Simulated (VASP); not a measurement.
## CdPPd5 under changes of volume

One of the cells (15.873 Å³/atom); the others are scaled copies at fixed shape and fractional positions:

```
CELL_PARAMETERS angstrom
3.96810 0.00000 0.00000
0.00000 3.96810 0.00000
0.00000 0.00000 7.05645
ATOMIC_POSITIONS crystal
Cd 0.50000 0.50000 0.00000
Pd 0.00000 0.50000 0.30072
Pd 0.50000 0.00000 0.30072
Pd 0.00000 0.50000 0.69928
Pd 0.50000 0.00000 0.69928
Pd 0.00000 0.00000 0.00000
P 0.00000 0.00000 0.50000
```

The cell comes from a database or a generator and needn't be the stable form of this composition.

| Quantity | Value |
| --- | --- |
| Program | VASP 6.6.1 |
| Functional | PBE |
| Potentials or basis | VASP PAW PBE potentials, release 64 (Cd, Pd, P) |
| Cutoff | 520 eV |
| k mesh | 7 × 7 × 4 |
| Occupations | fermi-dirac, width 0.05 eV |
| Spin | no spin polarisation |

```tsv
volume (Å³/atom)	energy over the lowest point (meV/atom)	pressure (GPa)	largest force (eV/Å)
14.628	56.69	15.6	0.088
14.939	30.82	11.0	0.036
15.250	13.38	6.9	0.011
15.873	0.00	0.1	0.095
16.184	?	?	?
16.495	9.93	-5.1	0.168
```

Q: What does the run at 16.184 Å³/atom give?

A: Energy over the lowest point 2.41 meV/atom; pressure -2.7 GPa; largest force 0.134 eV/Å.

Worked out: A Birch-Murnaghan fit of order 3 (a polynomial in V^(-2/3)) to the other rows has its minimum at 15.89 Å³/atom with B0 = V·E''(V) = 151 GPa and B' = 5.4 at fixed shape and positions, which overstates the stiffness. It gives 2.41 meV/atom at 16.184 Å³/atom, against the run's 2.41, and -dE/dV = -2.6 GPa, against -2.7.

Energies are extrapolated to zero smearing.

Timing: 6 timed runs behind this (PBE equation of state; inputs of 7 atoms) took 96 s to 1.9 min of wall time each (median 1.7 min), on one MPI rank of AMD EPYC 9R14 (Zen 4). Launch command: `mpirun -np 1 vasp_std > vasp.out`. The hosts were shared with other jobs.
